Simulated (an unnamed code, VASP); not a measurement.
**Cross-check of SnS2 (Berndtite-2T) between VASP and the unnamed code**

Aim: how closely do two programs agree when they are given the same cell, functional and k mesh? The cell is taken from a series of runs on this material, whose earlier steps may have relaxed, scaled, displaced or heated it; both programs get it as it stands.

Main program and level: unnamed code; plane waves, with VASP 6.6.1 beside it; LDA.

**1. Set-up**

The structure is trigonal, space group P-3m1 (No. 164). Conventional cell: a = 3.638 Å, b = 3.638 Å, c = 5.691 Å, α = 90.00°, β = 90.00°, γ = 120.00°. Nearest to Sn lie 6 S at 2.56 Å. S has 3 Sn at 2.56 Å nearest. Farther neighbours and most contacts between anions are not listed.

**2. The unnamed code: zone-centre phonons, LDA, pair 1**

The unnamed code runs on its default PAW (the set named soft_2) files.

Second derivatives magnify differences that forces hide, and they need a tight electronic threshold.

The input, input.yaml:

```yaml
crystal:
  lattice:
    - [3.6382842105, 0.0, 0.0]
    - [-1.8191421053, 3.1508465525, 0.0]
    - [0.0, 0.0, 5.6905212283]
  atoms:
    - { symbol: Sn, position: [0.0, 0.0, 0.0] }
    - { symbol: S, position: [0.3333333333, 0.6666666667, 0.2580134105] }
    - { symbol: S, position: [0.6666666667, 0.3333333333, 0.7419865895] }
kpoints:
  mp_grid: { grid: [6, 6, 4] }
hamiltonian:
  xc: lda
scf:
  occupations: { method: fixed }
output:
  eigenvalues: true
basis:
  ecutwfc: 260.0
phonons:
  method: dfpt
```

Started as:

```sh
dft run input.yaml --threads 8 --pin off --max-ram 14336MiB --backend cpu --events-out ev --progress --plain --runs-dir out
```

Numbers of over 12 decimals in the logs are rounded to 6 here.

The log of the run:

```text
Warning: basis.ecutwfc = 260 eV is below the records' recommended 420 eV, and the density's cutoff is lower with it unless basis.ecutrho_ratio is high enough to keep the records' density cutoff: compare with a run at a higher cutoff
Engine: dft, aarch64-unknown-linux-gnu
Pseudopotentials: kind: paw
Pseudopotential: Sn, paw, valence charge 14, recommended cutoff 420 eV (normal), Sn.paw
Pseudopotential: S, paw, valence charge 6, recommended cutoff 420 eV (normal), S.paw
Functional definition: SPW92
  exchange = slater_x
  correlation = pw_c
Crystal: 3 atoms, lattice volume = 65.234 Å³
Basis set: ecut = 260 eV, 615 PW (Γ), exchange–correlation on 40×40×60 points (8 copies of the dense FFT grid, shifted against one another)
Bands: 17, of which v1, the nominal top of the filled ones, is band 13 counted from 1 (12 counted from 0)
Symmetry: 12 space group operations
k-points: 47 of 144 (irreducible under 2 space group operations, time reversal used)
Non-local potential: Sn, projectors of the file, l = 0: 2, l = 1: 2, l = 2: 2, l = 3: 2
Non-local potential: S, projectors of the file, l = 0: 2, l = 1: 2, l = 2: 2
PAW form: soft (Blöchl's): semilocal exchange-correlation on the pseudo side does not see the compensation charge
PAW frozen core: Sn, regenerated for the run's functional, and the local potential with it (the file was generated under x = pbe(κ = 0.804, μ = 0.219515), c = pbe(β = 0.066725))
PAW frozen core: S, regenerated for the run's functional, and the local potential with it (the file was generated under x = pbe(κ = 0.804, μ = 0.219515), c = pbe(β = 0.066725))
PAW one-centre angular grid: Sn, 590 points (default); XC on 64 Gauss nodes
PAW one-centre angular grid: S, 110 points (default); XC on 64 Gauss nodes
Initial density: superposition of atomic densities (neutral atoms: chi_scale 0, normalization atom), corrected by the library's trained network
Initial wavefunctions: pseudopotential atomic-orbital guess
Functional: x = slater, c = lda
SCF iter   1: F=—  HF=-7619.356803 eV  |F-HF|=—  |Δ(HF+E_count)|=         —  Δρ=1.05e-2  dr2=4.73e-2  ethr=1.77e-3  ⟨swp⟩=5.0  Hψ=3728  notcnv=0  defer=86
preconditioner: auto → Resta (q_TF=auto, 2.340 Å⁻¹)  ε∞=3.2  [insulator: Δε(μ)=1.051 eV  Ē_g=15.979 eV  n_scr=22 (ndim 8)  ℏωp=23.4 eV  f_vac=0.014  ε∞_Penn≈3.2]
SCF iter   2: F=—  HF=-7619.334084 eV  |F-HF|=—  |Δ(HF+E_count)|=   2.27e-2  Δρ=4.31e-3  dr2=6.89e-3  ethr=1.82e-4  ⟨swp⟩=2.9  Hψ=1785  notcnv=0  defer=89
SCF iter   3: F=—  HF=-7619.330979 eV  |F-HF|=—  |Δ(HF+E_count)|=   3.11e-3  Δρ=6.78e-4  dr2=2.45e-4  ethr=2.65e-5  ⟨swp⟩=2.0  Hψ=1507  notcnv=0  defer=91
SCF iter   4: F=—  HF=-7619.330941 eV  |F-HF|=—  |Δ(HF+E_count)|=   3.77e-5  Δρ=1.46e-4  dr2=2.04e-5  ethr=9.43e-7  ⟨swp⟩=2.1  Hψ=1396  notcnv=0  defer=91
SCF iter   5: F=—  HF=-7619.330935 eV  |F-HF|=—  |Δ(HF+E_count)|=   6.47e-6  Δρ=3.98e-5  dr2=1.36e-6  ethr=7.86e-8  ⟨swp⟩=2.0  Hψ=1410  notcnv=0
SCF iter   6: F=—  HF=-7619.330933 eV  |F-HF|=—  |Δ(HF+E_count)|=   1.39e-6  Δρ=1.31e-5  dr2=1.42e-7  ethr=5.23e-9  ⟨swp⟩=3.0  Hψ=1410  notcnv=0
SCF iter   7: F=—  HF=-7619.330933 eV  |F-HF|=—  |Δ(HF+E_count)|=   5.92e-9  Δρ=3.10e-6  dr2=8.78e-9  ethr=5.47e-10  ⟨swp⟩=2.0  Hψ=1410  notcnv=0
SCF iter   8: F=—  HF=-7619.330933 eV  |F-HF|=—  |Δ(HF+E_count)|=  2.22e-10  Δρ=9.35e-7  dr2=6.17e-10  ethr=3.38e-11  ⟨swp⟩=2.0  Hψ=1042  notcnv=0
SCF iter   9: F=-7619.330933 eV  HF=-7619.330933 eV  |F-HF|=3.64e-12  |Δ(HF+E_count)|=  9.09e-13  Δρ=1.37e-7  dr2=1.22e-11  ethr=1.00e-12  ⟨swp⟩=7.4  Hψ=4756  notcnv=0
SCF 1 converged in 9 iterations: F = -7619.330933 eV  dr2 = 1.22e-11
  greatest PAW one-centre occupation: 1.000 electrons in one spin orbital (limit 2), on the Sn atom at site 0 (counted from 0), in its partial waves of l = 2
DFPT response loops at Γ: preconditioner auto → Resta (q_TF=auto, 2.340 Å⁻¹)  ε∞=7.4 (no band partly filled); β = 1.00, the filter's whole step (`scf.mixing.beta` (0.50) is not read by the response loops at its default; to damp them type it under 1.00, their step now; it binds the ground state too); Broyden in place of MSR1
SCF converged after 9 iterations
Free energy (F): -7619.330933 eV
Harris-Foulkes:  -7619.330933 eV  (|F-HF|=3.64e-12)
Internal energy: -7619.330933 eV  (E = F + TS)
E sigma→0 (E₀):  -7619.330933 eV
Fermi energy:    7.062095 eV
--- Per-component energies (eV) ---
  E_band       = -112.348786
  E_kinetic    = 405.509003
  E_local      = -1493.925512  (includes V_loc(G=0)·N_el)
  E_nonlocal   = 32.002758
  E_hartree    = 796.331858
  E_xc         = -570.401281
  E_vxc        = -273.077204  (∫ρ·V_xc dr)
  E_paw        = -5137.893177  (= ΣΔE_a)
  E_vpaw       = -375.521488  (= ΣTr[D̂ρ^β])
  E_aug_tail   = 0.000026  (compensation charges beyond the density's cutoff)
  E_ewald      = -1651.685902
  E_core_change = 0.731293  (= ΣΔE_core)
  E_smearing   = -0.000000  (= −TS)
  E_closure    = 0.000000  (closes the sum)
  Σ components = -7619.330933   (vs F -7619.330933, Δ=0.00e0)
--- Band table (eV; the first three rows and the last of 47) ---
  k-point 0: bands = [... 9 lower, 6.2008, 6.4352, 6.4352, 7.0621, 8.5622, 10.3111, 12.2096, 12.2096]
  k-point 1: bands = [... 9 lower, 6.1193, 6.1193, 6.5535, 6.5535, 9.4025, 10.3569, 12.0163, 12.0163]
  k-point 2: bands = [... 9 lower, 6.0693, 6.0693, 6.6407, 6.6407, 9.9277, 10.4000, 11.8286, 11.8286]
  k-point 46: bands = [... 9 lower, 3.6408, 4.1860, 5.6071, 6.4759, 9.1701, 12.0196, 13.0855, 13.1904]
--- Phonons (Γ-DFPT): 4 representative perturbations + reference, on 47 of 144 k-points (Σ response iterations 12) ---
  k mesh reduced under 2 symmetry operations, with k and −k counted as one. Each operation leaves every solved perturbation unchanged. A smaller set is not used because it would not reduce the number of displacements times k-points to solve
  ASR residual: 2.594e-4 → 0.000e0 eV/Å²; symmetrization residual: 1.168e-5 eV/Å²
  ASR residual per site (eV/Å²): 2.59e-4 3.05e-5 3.05e-5
  Γ frequencies (cm⁻¹): 0.00 0.00 0.00 204.21 204.21 210.97 210.97 305.36 334.19
  non-analytic LO–TO correction: not included (Born effective charges unavailable; polar crystals: no LO–TO splitting at Γ)
```

The job ended after 1.9 s (8 threads of Arm Neoverse V2, shared host; peak memory 0.4 GiB).

In the SCF lines HF is the Harris–Foulkes energy and dr2 the Hartree energy of the density residual, in eV; the loop may stop once dr2 is under the threshold and the program's other checks hold. Hψ counts applications of the Hamiltonian.

(Part 1 of 3 ends here.)

[Lines on the potential files, build, host, timing and source positions are cut from VASP's logs without a mark.]

[Logs are printed without paths, hosts, clocks, repeated set-up lines and the standing remarks that a program may print on its own settings, such as how far it seeks lower states.]

[Hosts, paths, dates, database ids (printed as entryN), source tags and the programs' standing remarks are cut or masked in the printed files.]

[VASP runs that did not converge can be left out without a line of their own.]
